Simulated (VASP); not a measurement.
# HfSi under strain

How does the pressure of HfSi answer to a change of volume? The bands are shown for each cell. All runs use PBEsol. Left out of this account: at least 1 further run (self-consistent run: a reference on another mesh). The start is a cell from a database of measured crystal structures.

Calculated with VASP 6.6.1; PBEsol; plane waves and PAW (Hf_pv, Si).

Most raw output is cut from this account.

### Step 1. The starting structure

Symmetry: Pnma, No. 62, orthorhombic system. Conventional cell: a = 6.889 Å, b = 3.772 Å, c = 5.223 Å, α = 90.00°, β = 90.00°, γ = 90.00°. Nearest to Hf lie 7 Si at 2.71 to 2.82 Å. Si has 2 Si at 2.39 Å and 7 Hf at 2.71 to 2.82 Å nearest. Farther neighbours are not listed.

Structure file:

```xyz
8
Lattice="6.8890 0.0000 0.0000 0.0000 3.7720 0.0000 0.0000 0.0000 5.2230" Properties=species:S:1:pos:R:3 pbc="T T T"
Hf    1.2262    0.9430    0.6477
Hf    2.2183    2.8290    3.2592
Hf    4.6707    0.9430    1.9638
Hf    5.6628    2.8290    4.5753
Si    0.2756    0.9430    3.2905
Si    3.1689    2.8290    0.6790
Si    3.7201    0.9430    4.5440
Si    6.6134    2.8290    1.9325
```

### Step 2. Bands, cell as listed

Levels along the symmetry lines show where the bands peak and cross; KPOINTS_OPT computes them in the converged potential. PBEsol restores the gradient expansion of exchange and is tuned for the cells of solids.

File INCAR:

```
SYSTEM = HfSi
PREC = Accurate
ENCUT = 400
EDIFF = 1E-06
NELM = 100
ISMEAR = -1
SIGMA = 0.05
LREAL = .FALSE.
ALGO = Normal
GGA = PS
NBANDS = 48
LASPH = .TRUE.
LORBIT = 11
LWAVE = .FALSE.
LCHARG = .FALSE.
KPAR = 8
```

File POSCAR:

```
HfSi
1.0
    6.8890000000      0.0000000000      0.0000000000
    0.0000000000      3.7720000000      0.0000000000
    0.0000000000      0.0000000000      5.2230000000
Hf Si
4 4
Direct
    0.1780000000      0.2500000000      0.1240000000
    0.3220000000      0.7500000000      0.6240000000
    0.6780000000      0.2500000000      0.3760000000
    0.8220000000      0.7500000000      0.8760000000
    0.0400000000      0.2500000000      0.6300000000
    0.4600000000      0.7500000000      0.1300000000
    0.5400000000      0.2500000000      0.8700000000
    0.9600000000      0.7500000000      0.3700000000
```

File KPOINTS:

```
Automatic mesh
0
Gamma
5 8 6
0 0 0
```

File KPOINTS_OPT:

```
Line mode
12
Line-mode
Reciprocal
  0.00000000   0.00000000   0.00000000 GAMMA
  0.00000000   0.50000000   0.00000000 X

  0.00000000   0.50000000   0.00000000 X
  0.00000000   0.50000000   0.50000000 S

  0.00000000   0.50000000   0.50000000 S
  0.00000000   0.00000000   0.50000000 Y

  0.00000000   0.00000000   0.50000000 Y
  0.00000000   0.00000000   0.00000000 GAMMA

  0.00000000   0.00000000   0.00000000 GAMMA
  0.50000000   0.00000000   0.00000000 Z

  0.50000000   0.00000000   0.00000000 Z
  0.50000000   0.50000000   0.00000000 U

  0.50000000   0.50000000   0.00000000 U
  0.50000000   0.50000000   0.50000000 R

  0.50000000   0.50000000   0.50000000 R
  0.50000000   0.00000000   0.50000000 T

  0.50000000   0.00000000   0.50000000 T
  0.50000000   0.00000000   0.00000000 Z

  0.00000000   0.00000000   0.50000000 Y
  0.50000000   0.00000000   0.50000000 T

  0.50000000   0.50000000   0.00000000 U
  0.00000000   0.50000000   0.00000000 X

  0.00000000   0.50000000   0.50000000 S
  0.50000000   0.50000000   0.50000000 R
```

Potentials, in the order of the species: Hf_pv and Si (PBE family, release 64).

Run with:

```console
> mpirun -np 8 vasp_std
```

The job ended after 55 s (8 MPI ranks of Intel Xeon Platinum 8488C (Sapphire Rapids), shared host; peak memory 3.7 GiB).

Spin-orbit coupling is off here; it can split and shift levels that hold much weight on Hf by tenths of an eV or more. Harder data sets than Hf_pv exist (the GW ones), and pressures, volumes and forces can shift noticeably with them. The PAW data sets were made with PBE, which is usual practice but a small mismatch for other functionals. At this level the cell is under a tension of 2.6 GPa, so at these settings it is away from equilibrium.

Numbers from this step:

```yaml
scf_cycles: 12
electrons: 56
bands: 48
irreducible_k_points: 60
symmetry_operations: 8
free_energy_toten: -72.0885 eV
energy_at_zero_smearing: -72.0802 eV
fermi_energy: 7.418 eV
pressure: -2.558 GPa
metallic_judged_on_the_points_sampled: yes
```

The electronic bands at the labelled points (eV, zero at the Fermi level; # counts the bands kept in this run):

| point | #13 | #14 | #15 | #16 | #17 | #18 | #19 | #20 |
| --- | --- | --- | --- | --- | --- | --- | --- | --- |
| Γ | -0.78 | -0.34 | -0.31 | -0.22 | 0.24 | 0.72 | 0.93 | 1.05 |
| 0.45 of the way | -1.32 | -1.30 | -0.98 | -0.94 | 0.57 | 1.58 | 1.77 | 1.88 |
| X | -1.98 | -1.98 | -1.59 | -1.59 | 1.98 | 1.98 | 2.60 | 2.60 |
| 0.45 of the way | -1.49 | -1.49 | -1.22 | -1.22 | 1.11 | 1.11 | 2.06 | 2.06 |
| S | -0.77 | -0.77 | -0.51 | -0.51 | 0.01 | 0.01 | 0.86 | 0.86 |
| 0.45 of the way | -1.58 | -1.58 | -0.04 | -0.04 | 0.61 | 0.61 | 1.45 | 1.45 |
| Y | -1.31 | -1.31 | -0.09 | -0.09 | 0.83 | 0.83 | 0.88 | 0.88 |
| 0.55 of the way | -0.79 | -0.32 | -0.20 | -0.17 | -0.17 | 0.50 | 0.60 | 1.42 |
| Γ | -0.78 | -0.34 | -0.31 | -0.22 | 0.24 | 0.72 | 0.93 | 1.05 |
| 0.55 of the way | -0.87 | -0.76 | -0.60 | -0.11 | 0.14 | 0.61 | 0.72 | 0.93 |
| Z | -0.75 | -0.75 | -0.72 | -0.72 | 0.11 | 0.11 | 1.03 | 1.03 |
| 0.55 of the way | -1.81 | -1.81 | -1.07 | -1.07 | 1.41 | 1.41 | 2.27 | 2.27 |
| U | -1.86 | -1.86 | -1.86 | -1.86 | 2.89 | 2.89 | 2.89 | 2.89 |
| 0.45 of the way | -1.74 | -1.74 | -1.74 | -1.74 | 2.41 | 2.41 | 2.41 | 2.41 |
| R | -1.62 | -1.62 | -1.62 | -1.62 | 1.92 | 1.92 | 1.92 | 1.92 |
| 0.45 of the way | -1.65 | -1.65 | -0.82 | -0.82 | 1.09 | 1.09 | 1.11 | 1.11 |
| T | -1.34 | -1.34 | -0.61 | -0.61 | 0.51 | 0.51 | 1.26 | 1.26 |
| 0.45 of the way | -1.10 | -1.10 | -0.56 | -0.56 | 0.60 | 0.60 | 0.81 | 0.81 |
| Z | -0.75 | -0.75 | -0.72 | -0.72 | 0.11 | 0.11 | 1.03 | 1.03 |
| jump to Y | -1.31 | -1.31 | -0.09 | -0.09 | 0.83 | 0.83 | 0.88 | 0.88 |
| 0.55 of the way | -1.38 | -1.38 | -0.42 | -0.42 | 0.58 | 0.58 | 1.13 | 1.13 |
| T | -1.34 | -1.34 | -0.61 | -0.61 | 0.51 | 0.51 | 1.26 | 1.26 |
| jump to U | -1.86 | -1.86 | -1.86 | -1.86 | 2.89 | 2.89 | 2.89 | 2.89 |
| 0.55 of the way | -1.93 | -1.93 | -1.70 | -1.70 | 2.31 | 2.31 | 2.67 | 2.67 |
| X | -1.98 | -1.98 | -1.59 | -1.59 | 1.98 | 1.98 | 2.60 | 2.60 |
| jump to S | -0.77 | -0.77 | -0.51 | -0.51 | 0.01 | 0.01 | 0.86 | 0.86 |

Of the projections kept (Hf, Si), the largest for each band there, as a share of the weight inside these atoms' spheres; weight between the spheres isn't counted:

| point | #13 | #14 | #15 | #16 | #17 | #18 | #19 | #20 |
| --- | --- | --- | --- | --- | --- | --- | --- | --- |
| Γ | Hf 0.93 | Hf 0.77 | Hf 0.96 | Hf 1.00 | Hf 0.73 | Hf 0.91 | Hf 0.97 | Hf 0.91 |
| X | Hf 0.88 | Hf 0.88 | Hf 0.91 | Hf 0.91 | Hf 0.98 | Hf 0.98 | Hf 0.79 | Hf 0.79 |
| S | Hf 0.86 | Hf 0.86 | Hf 0.91 | Hf 0.91 | Hf 0.95 | Hf 0.95 | Hf 0.82 | Hf 0.82 |
| Y | Hf 0.75 | Hf 0.75 | Hf 0.83 | Hf 0.83 | Hf 0.67 | Hf 0.67 | Hf 0.96 | Hf 0.96 |
| Γ | Hf 0.93 | Hf 0.77 | Hf 0.96 | Hf 1.00 | Hf 0.73 | Hf 0.91 | Hf 0.97 | Hf 0.91 |
| Z | Hf 0.87 | Hf 0.87 | Hf 0.87 | Hf 0.87 | Hf 0.72 | Hf 0.72 | Hf 0.95 | Hf 0.95 |

Force by atom:

| atom | x (eV/Å) | y (eV/Å) | z (eV/Å) | size |
| --- | --- | --- | --- | --- |
| Hf1 | -0.298 | 0.000 | -0.026 | 0.299 |
| Hf2 | 0.298 | 0.000 | -0.026 | 0.299 |
| Hf3 | -0.298 | 0.000 | 0.026 | 0.299 |
| Hf4 | 0.298 | 0.000 | 0.026 | 0.299 |
| Si5 | 0.224 | 0.000 | 0.808 | 0.838 |
| Si6 | -0.224 | 0.000 | 0.808 | 0.838 |
| Si7 | 0.224 | 0.000 | -0.808 | 0.838 |
| Si8 | -0.224 | 0.000 | -0.808 | 0.838 |

There is no gap at this level.

### Step 3. Bands, volume times 1.04

The cell is expanded evenly, with fractional positions held.

INCAR is that of step 2.

POSCAR, as its differences from that of step 2:

```diff
@@ -2,5 +2,5 @@
 1.0
-    6.8890000000      0.0000000000      0.0000000000
-    0.0000000000      3.7720000000      0.0000000000
-    0.0000000000      0.0000000000      5.2230000000
+    6.9796551329      0.0000000000      0.0000000000
+    0.0000000000      3.8216372712      0.0000000000
+    0.0000000000      0.0000000000      5.2917315662
 Hf Si
```

KPOINTS is that of step 2.

KPOINTS_OPT is that of step 2.

Run with:

```console
> mpirun -np 8 vasp_std
```

The job ended after 56 s (8 MPI ranks; peak memory 3.8 GiB; 7 min of CPU time).

Numbers from this step:

```yaml
scf_cycles: 13
free_energy_toten: -71.9083 eV
energy_at_zero_smearing: -71.8996 eV
fermi_energy: 7.083 eV
pressure: -8.050 GPa
```

Electronic bands along the path, in eV, zero at the Fermi level; # counts the bands kept in this run:

| point | #13 | #14 | #15 | #16 | #17 | #18 | #19 | #20 |
| --- | --- | --- | --- | --- | --- | --- | --- | --- |
| Γ | -0.74 | -0.34 | -0.28 | -0.19 | 0.20 | 0.68 | 0.91 | 1.03 |
| 0.45 of the way | -1.27 | -1.27 | -0.92 | -0.90 | 0.55 | 1.53 | 1.72 | 1.80 |
| X | -1.92 | -1.92 | -1.57 | -1.57 | 1.87 | 1.87 | 2.46 | 2.46 |
| 0.45 of the way | -1.45 | -1.45 | -1.18 | -1.18 | 1.07 | 1.07 | 1.93 | 1.93 |
| S | -0.74 | -0.74 | -0.47 | -0.47 | 0.03 | 0.03 | 0.84 | 0.84 |
| 0.45 of the way | -1.51 | -1.51 | -0.03 | -0.03 | 0.60 | 0.60 | 1.39 | 1.39 |
| Y | -1.27 | -1.27 | -0.10 | -0.10 | 0.75 | 0.75 | 0.85 | 0.85 |
| 0.55 of the way | -0.73 | -0.30 | -0.19 | -0.18 | -0.17 | 0.49 | 0.51 | 1.36 |
| Γ | -0.74 | -0.34 | -0.28 | -0.19 | 0.20 | 0.68 | 0.91 | 1.03 |
| 0.45 of the way | -0.76 | -0.69 | -0.59 | -0.02 | 0.21 | 0.44 | 0.74 | 1.03 |
| Z | -0.72 | -0.72 | -0.68 | -0.68 | 0.06 | 0.06 | 0.99 | 0.99 |
| 0.45 of the way | -1.59 | -1.59 | -0.85 | -0.85 | 1.16 | 1.16 | 1.80 | 1.80 |
| U | -1.82 | -1.82 | -1.82 | -1.82 | 2.73 | 2.73 | 2.73 | 2.73 |
| 0.55 of the way | -1.64 | -1.64 | -1.64 | -1.64 | 2.17 | 2.17 | 2.17 | 2.17 |
| R | -1.55 | -1.55 | -1.55 | -1.55 | 1.85 | 1.85 | 1.85 | 1.85 |
| 0.55 of the way | -1.41 | -1.41 | -0.63 | -0.63 | 0.86 | 0.86 | 0.97 | 0.97 |
| T | -1.30 | -1.30 | -0.58 | -0.58 | 0.47 | 0.47 | 1.21 | 1.21 |
| 0.45 of the way | -1.07 | -1.07 | -0.54 | -0.54 | 0.57 | 0.57 | 0.79 | 0.79 |
| Z | -0.72 | -0.72 | -0.68 | -0.68 | 0.06 | 0.06 | 0.99 | 0.99 |
| jump to Y | -1.27 | -1.27 | -0.10 | -0.10 | 0.75 | 0.75 | 0.85 | 0.85 |
| 0.45 of the way | -1.35 | -1.35 | -0.34 | -0.34 | 0.57 | 0.57 | 1.04 | 1.04 |
| T | -1.30 | -1.30 | -0.58 | -0.58 | 0.47 | 0.47 | 1.21 | 1.21 |
| jump to U | -1.82 | -1.82 | -1.82 | -1.82 | 2.73 | 2.73 | 2.73 | 2.73 |
| 0.55 of the way | -1.87 | -1.87 | -1.67 | -1.67 | 2.19 | 2.19 | 2.52 | 2.52 |
| X | -1.92 | -1.92 | -1.57 | -1.57 | 1.87 | 1.87 | 2.46 | 2.46 |
| jump to S | -0.74 | -0.74 | -0.47 | -0.47 | 0.03 | 0.03 | 0.84 | 0.84 |

Of the projections kept (Hf, Si), the largest for each band there, as a share of the weight inside these atoms' spheres; weight between the spheres isn't counted:

| point | #13 | #14 | #15 | #16 | #17 | #18 | #19 | #20 |
| --- | --- | --- | --- | --- | --- | --- | --- | --- |
| Γ | Hf 0.93 | Hf 0.77 | Hf 0.96 | Hf 1.00 | Hf 0.70 | Hf 0.91 | Hf 0.97 | Hf 0.91 |
| X | Hf 0.88 | Hf 0.88 | Hf 0.91 | Hf 0.91 | Hf 0.98 | Hf 0.98 | Hf 0.78 | Hf 0.78 |
| S | Hf 0.86 | Hf 0.86 | Hf 0.91 | Hf 0.91 | Hf 0.95 | Hf 0.95 | Hf 0.83 | Hf 0.83 |
| Y | Hf 0.74 | Hf 0.74 | Hf 0.83 | Hf 0.83 | Hf 0.63 | Hf 0.63 | Hf 0.97 | Hf 0.97 |
| Γ | Hf 0.93 | Hf 0.77 | Hf 0.96 | Hf 1.00 | Hf 0.70 | Hf 0.91 | Hf 0.97 | Hf 0.91 |
| Z | Hf 0.87 | Hf 0.87 | Hf 0.86 | Hf 0.86 | Hf 0.72 | Hf 0.72 | Hf 0.95 | Hf 0.95 |

Force by atom:

| atom | x (eV/Å) | y (eV/Å) | z (eV/Å) | size |
| --- | --- | --- | --- | --- |
| Hf1 | -0.245 | 0.000 | -0.013 | 0.245 |
| Hf2 | 0.245 | 0.000 | -0.013 | 0.245 |
| Hf3 | -0.245 | 0.000 | 0.013 | 0.245 |
| Hf4 | 0.245 | 0.000 | 0.013 | 0.245 |
| Si5 | 0.218 | 0.000 | 0.744 | 0.775 |
| Si6 | -0.218 | 0.000 | 0.744 | 0.775 |
| Si7 | 0.218 | 0.000 | -0.744 | 0.775 |
| Si8 | -0.218 | 0.000 | -0.744 | 0.775 |

 The pressure is -8.05 GPa.

Between step 2 and this run (cell volume +4.0 %) the value for the pressure moves from -2.56 GPa to -8.05 GPa.

### Step 4. Bands, volume times 1.08

INCAR is that of step 3.

POSCAR, as its differences from that of step 3:

```diff
@@ -2,5 +2,5 @@
 1.0
-    6.9796551329      0.0000000000      0.0000000000
-    0.0000000000      3.8216372712      0.0000000000
-    0.0000000000      0.0000000000      5.2917315662
+    7.0680145780      0.0000000000      0.0000000000
+    0.0000000000      3.8700175625      0.0000000000
+    0.0000000000      0.0000000000      5.3587226217
 Hf Si
```

KPOINTS is that of step 3.

KPOINTS_OPT is that of step 3.

Run with:

```console
> mpirun -np 8 vasp_std
```

It took 56 s on 8 MPI ranks; peak memory 3.9 GiB.

This step gave:

| Item | Value |
| --- | --- |
| free energy (TOTEN) | -71.5601 eV |
| energy at zero smearing | -71.5509 eV |
| Fermi energy | 6.766 eV |
| pressure | -12.50 GPa |

Electronic bands along the path, in eV, zero at the Fermi level; # counts the bands kept in this run:

| point | #13 | #14 | #15 | #16 | #17 | #18 | #19 | #20 |
| --- | --- | --- | --- | --- | --- | --- | --- | --- |
| Γ | -0.70 | -0.34 | -0.25 | -0.16 | 0.17 | 0.65 | 0.89 | 1.01 |
| 0.45 of the way | -1.23 | -1.23 | -0.86 | -0.86 | 0.54 | 1.48 | 1.67 | 1.73 |
| X | -1.87 | -1.87 | -1.54 | -1.54 | 1.77 | 1.77 | 2.32 | 2.32 |
| 0.55 of the way | -1.32 | -1.32 | -0.93 | -0.93 | 0.75 | 0.75 | 1.77 | 1.77 |
| S | -0.71 | -0.71 | -0.43 | -0.43 | 0.04 | 0.04 | 0.81 | 0.81 |
| 0.55 of the way | -1.55 | -1.55 | 0.14 | 0.14 | 0.63 | 0.63 | 1.18 | 1.18 |
| Y | -1.23 | -1.23 | -0.11 | -0.11 | 0.68 | 0.68 | 0.83 | 0.83 |
| 0.45 of the way | -0.84 | -0.32 | -0.18 | -0.17 | -0.09 | 0.33 | 0.49 | 1.34 |
| Γ | -0.70 | -0.34 | -0.25 | -0.16 | 0.17 | 0.65 | 0.89 | 1.01 |
| 0.45 of the way | -0.74 | -0.66 | -0.57 | -0.03 | 0.20 | 0.42 | 0.73 | 0.97 |
| Z | -0.69 | -0.69 | -0.65 | -0.65 | 0.02 | 0.02 | 0.96 | 0.96 |
| 0.55 of the way | -1.71 | -1.71 | -0.98 | -0.98 | 1.30 | 1.30 | 2.09 | 2.09 |
| U | -1.77 | -1.77 | -1.77 | -1.77 | 2.58 | 2.58 | 2.58 | 2.58 |
| 0.55 of the way | -1.58 | -1.58 | -1.58 | -1.58 | 2.08 | 2.08 | 2.08 | 2.08 |
| R | -1.49 | -1.49 | -1.49 | -1.49 | 1.78 | 1.78 | 1.78 | 1.78 |
| 0.55 of the way | -1.36 | -1.36 | -0.60 | -0.60 | 0.85 | 0.85 | 0.93 | 0.93 |
| T | -1.27 | -1.27 | -0.56 | -0.56 | 0.44 | 0.44 | 1.17 | 1.17 |
| 0.45 of the way | -1.05 | -1.05 | -0.52 | -0.52 | 0.53 | 0.53 | 0.77 | 0.77 |
| Z | -0.69 | -0.69 | -0.65 | -0.65 | 0.02 | 0.02 | 0.96 | 0.96 |
| jump to Y | -1.23 | -1.23 | -0.11 | -0.11 | 0.68 | 0.68 | 0.83 | 0.83 |
| 0.45 of the way | -1.31 | -1.31 | -0.34 | -0.34 | 0.52 | 0.52 | 1.00 | 1.00 |
| T | -1.27 | -1.27 | -0.56 | -0.56 | 0.44 | 0.44 | 1.17 | 1.17 |
| jump to U | -1.77 | -1.77 | -1.77 | -1.77 | 2.58 | 2.58 | 2.58 | 2.58 |
| 0.45 of the way | -1.81 | -1.81 | -1.67 | -1.67 | 2.18 | 2.18 | 2.41 | 2.41 |
| X | -1.87 | -1.87 | -1.54 | -1.54 | 1.77 | 1.77 | 2.32 | 2.32 |
| jump to S | -0.71 | -0.71 | -0.43 | -0.43 | 0.04 | 0.04 | 0.81 | 0.81 |

Of the projections kept (Hf, Si), the largest for each band there, as a share of the weight inside these atoms' spheres; weight between the spheres isn't counted:

| point | #13 | #14 | #15 | #16 | #17 | #18 | #19 | #20 |
| --- | --- | --- | --- | --- | --- | --- | --- | --- |
| Γ | Hf 0.93 | Hf 0.77 | Hf 0.96 | Hf 1.00 | Hf 0.68 | Hf 0.91 | Hf 0.97 | Hf 0.92 |
| X | Hf 0.88 | Hf 0.88 | Hf 0.91 | Hf 0.91 | Hf 0.97 | Hf 0.97 | Hf 0.78 | Hf 0.78 |
| S | Hf 0.86 | Hf 0.86 | Hf 0.91 | Hf 0.91 | Hf 0.95 | Hf 0.95 | Hf 0.83 | Hf 0.83 |
| Y | Hf 0.74 | Hf 0.74 | Hf 0.83 | Hf 0.83 | Hf 0.59 | Hf 0.59 | Hf 0.97 | Hf 0.97 |
| Γ | Hf 0.93 | Hf 0.77 | Hf 0.96 | Hf 1.00 | Hf 0.68 | Hf 0.91 | Hf 0.97 | Hf 0.92 |
| Z | Hf 0.87 | Hf 0.87 | Hf 0.85 | Hf 0.85 | Hf 0.72 | Hf 0.72 | Hf 0.95 | Hf 0.95 |

Force by atom:

| atom | x (eV/Å) | y (eV/Å) | z (eV/Å) | size |
| --- | --- | --- | --- | --- |
| Hf1 | -0.198 | 0.000 | 0.000 | 0.198 |
| Hf2 | 0.198 | 0.000 | 0.000 | 0.198 |
| Hf3 | -0.198 | 0.000 | 0.000 | 0.198 |
| Hf4 | 0.198 | 0.000 | 0.000 | 0.198 |
| Si5 | 0.214 | 0.000 | 0.688 | 0.721 |
| Si6 | -0.214 | 0.000 | 0.688 | 0.721 |
| Si7 | 0.214 | 0.000 | -0.688 | 0.721 |
| Si8 | -0.214 | 0.000 | -0.688 | 0.721 |

 The pressure is -12.50 GPa.

For the pressure, step 2 gave -2.56 GPa; this run, with cell volume +8.0 %, gives -12.5 GPa.

### Step 5. Bands, sheared, principal strains -2.3, +0.4, +1.9 %

The first cell is sheared at its own volume, which lowers its symmetry.

INCAR is that of step 4.

POSCAR, as its differences from that of step 4:

```diff
@@ -2,5 +2,5 @@
 1.0
-    7.0680145780      0.0000000000      0.0000000000
-    0.0000000000      3.8700175625      0.0000000000
-    0.0000000000      0.0000000000      5.3587226217
+    6.8702740000      0.0136990000     -0.1116580000
+    0.0075000000      3.8141220000     -0.0334290000
+   -0.0846550000     -0.0462890000      5.1811960000
 Hf Si
```

KPOINTS is that of step 4.

File KPOINTS_OPT:

```
Line mode
12
Line-mode
Reciprocal
 -0.50000000   0.00000000   0.00000000 X
  0.00000000   0.00000000   0.00000000 GAMMA

  0.00000000   0.00000000   0.00000000 GAMMA
  0.00000000  -0.50000000   0.00000000 Y

 -0.50000000  -0.50000000   0.00000000 L
  0.00000000   0.00000000   0.00000000 GAMMA

  0.00000000   0.00000000   0.00000000 GAMMA
  0.00000000   0.00000000   0.50000000 Z

 -0.50000000   0.00000000   0.50000000 N
  0.00000000   0.00000000   0.00000000 GAMMA

  0.00000000   0.00000000   0.00000000 GAMMA
  0.00000000  -0.50000000   0.50000000 M

 -0.50000000  -0.50000000   0.50000000 R
  0.00000000   0.00000000   0.00000000 GAMMA
```

Run with:

```console
> mpirun -np 8 vasp_std
```

The job ended after 59 s (8 MPI ranks; peak memory 5.9 GiB; 7.4 min of CPU time).

The path and its labels are those of the sheared lattice, so a letter need not mean the same point as in the unstrained cell.

Numbers from this step:

| Quantity | Value |
| --- | --- |
| SCF cycles | 14 |
| irreducible k-points | 122 |
| symmetry operations | 2 |
| free energy (TOTEN) | -72.0201 eV |
| energy at zero smearing | -72.0121 eV |
| Fermi energy | 7.389 eV |
| pressure | -2.257 GPa |

The electronic bands at the labelled points (eV, zero at the Fermi level; # counts the bands kept in this run):

| point | #13 | #14 | #15 | #16 | #17 | #18 | #19 | #20 |
| --- | --- | --- | --- | --- | --- | --- | --- | --- |
| X | -0.85 | -0.85 | -0.69 | -0.64 | 0.07 | 0.18 | 0.92 | 1.06 |
| 0.45 of the way | -0.88 | -0.77 | -0.68 | -0.07 | 0.09 | 0.56 | 0.71 | 0.96 |
| Γ | -0.85 | -0.37 | -0.31 | -0.24 | 0.18 | 0.72 | 0.93 | 1.14 |
| 0.45 of the way | -1.36 | -1.18 | -0.99 | -0.93 | 0.52 | 1.55 | 1.80 | 1.94 |
| Y | -1.95 | -1.95 | -1.55 | -1.54 | 1.98 | 2.00 | 2.65 | 2.67 |
| jump to L | -1.93 | -1.91 | -1.72 | -1.71 | 2.74 | 2.74 | 2.83 | 2.87 |
| 0.45 of the way | -1.89 | -1.60 | -1.11 | -0.88 | 0.92 | 1.62 | 1.95 | 2.32 |
| Γ | -0.85 | -0.37 | -0.31 | -0.24 | 0.18 | 0.72 | 0.93 | 1.14 |
| 0.45 of the way | -0.75 | -0.39 | -0.29 | -0.23 | -0.16 | 0.48 | 0.63 | 1.43 |
| Z | -1.34 | -1.24 | -0.18 | -0.16 | 0.69 | 0.84 | 0.85 | 0.93 |
| jump to N | -1.45 | -1.30 | -0.73 | -0.58 | 0.46 | 0.60 | 1.15 | 1.29 |
| 0.45 of the way | -0.98 | -0.92 | -0.60 | -0.30 | 0.12 | 0.30 | 0.95 | 1.27 |
| Γ | -0.85 | -0.37 | -0.31 | -0.24 | 0.18 | 0.72 | 0.93 | 1.14 |
| 0.45 of the way | -1.59 | -1.49 | -0.50 | -0.07 | 0.62 | 0.73 | 1.43 | 1.68 |
| M | -0.73 | -0.69 | -0.51 | -0.41 | 0.03 | 0.12 | 0.89 | 1.01 |
| jump to R | -1.62 | -1.59 | -1.55 | -1.53 | 1.88 | 1.94 | 2.01 | 2.07 |
| 0.45 of the way | -1.71 | -1.36 | -0.94 | -0.64 | 0.59 | 1.30 | 1.50 | 1.82 |
| Γ | -0.85 | -0.37 | -0.31 | -0.24 | 0.18 | 0.72 | 0.93 | 1.14 |

Of the projections kept (Hf, Si), the largest for each band there, as a share of the weight inside these atoms' spheres; weight between the spheres isn't counted:

| point | #13 | #14 | #15 | #16 | #17 | #18 | #19 | #20 |
| --- | --- | --- | --- | --- | --- | --- | --- | --- |
| X | Hf 0.86 | Hf 0.84 | Hf 0.85 | Hf 0.88 | Hf 0.71 | Hf 0.76 | Hf 0.95 | Hf 0.95 |
| Γ | Hf 0.93 | Hf 0.77 | Hf 0.99 | Hf 0.97 | Hf 0.69 | Hf 0.91 | Hf 0.96 | Hf 0.90 |
| Y | Hf 0.88 | Hf 0.88 | Hf 0.91 | Hf 0.91 | Hf 0.97 | Hf 0.97 | Hf 0.80 | Hf 0.80 |
| L | Hf 0.88 | Hf 0.89 | Hf 0.88 | Hf 0.88 | Hf 0.96 | Hf 0.96 | Hf 0.95 | Hf 0.96 |
| Γ | Hf 0.93 | Hf 0.77 | Hf 0.99 | Hf 0.97 | Hf 0.69 | Hf 0.91 | Hf 0.96 | Hf 0.90 |
| Z | Hf 0.73 | Hf 0.74 | Hf 0.83 | Hf 0.84 | Hf 0.73 | Hf 0.82 | Hf 0.91 | Hf 0.83 |

Force by atom:

| atom | x (eV/Å) | y (eV/Å) | z (eV/Å) | size |
| --- | --- | --- | --- | --- |
| Hf1 | -0.205 | -0.019 | 0.203 | 0.289 |
| Hf2 | 0.269 | -0.035 | -0.129 | 0.301 |
| Hf3 | -0.269 | 0.035 | 0.129 | 0.301 |
| Hf4 | 0.205 | 0.019 | -0.203 | 0.289 |
| Si5 | 0.214 | 0.042 | 0.796 | 0.825 |
| Si6 | -0.229 | 0.011 | 0.752 | 0.786 |
| Si7 | 0.229 | -0.011 | -0.752 | 0.786 |
| Si8 | -0.214 | -0.042 | -0.796 | 0.825 |

 The pressure is -2.26 GPa, and the symmetry operations fall from 8 to 2.

[end of part 1 of 2]

[Lines on the potential files, build, host, timing and source positions are cut from VASP's logs without a mark.]

[Logs are printed without paths, hosts, clocks, repeated set-up lines and the standing remarks that a program may print on its own settings, such as how far it seeks lower states.]

[Hosts, paths, dates, database ids (printed as entryN), source tags and the programs' standing remarks are cut or masked in the printed files.]

[A measured line is paired with the nearest computed mode of its activity, which favours agreement.]

[In band tables of VASP the shares of atoms and orbitals are scaled to a sum of 1 inside the atoms' spheres.]
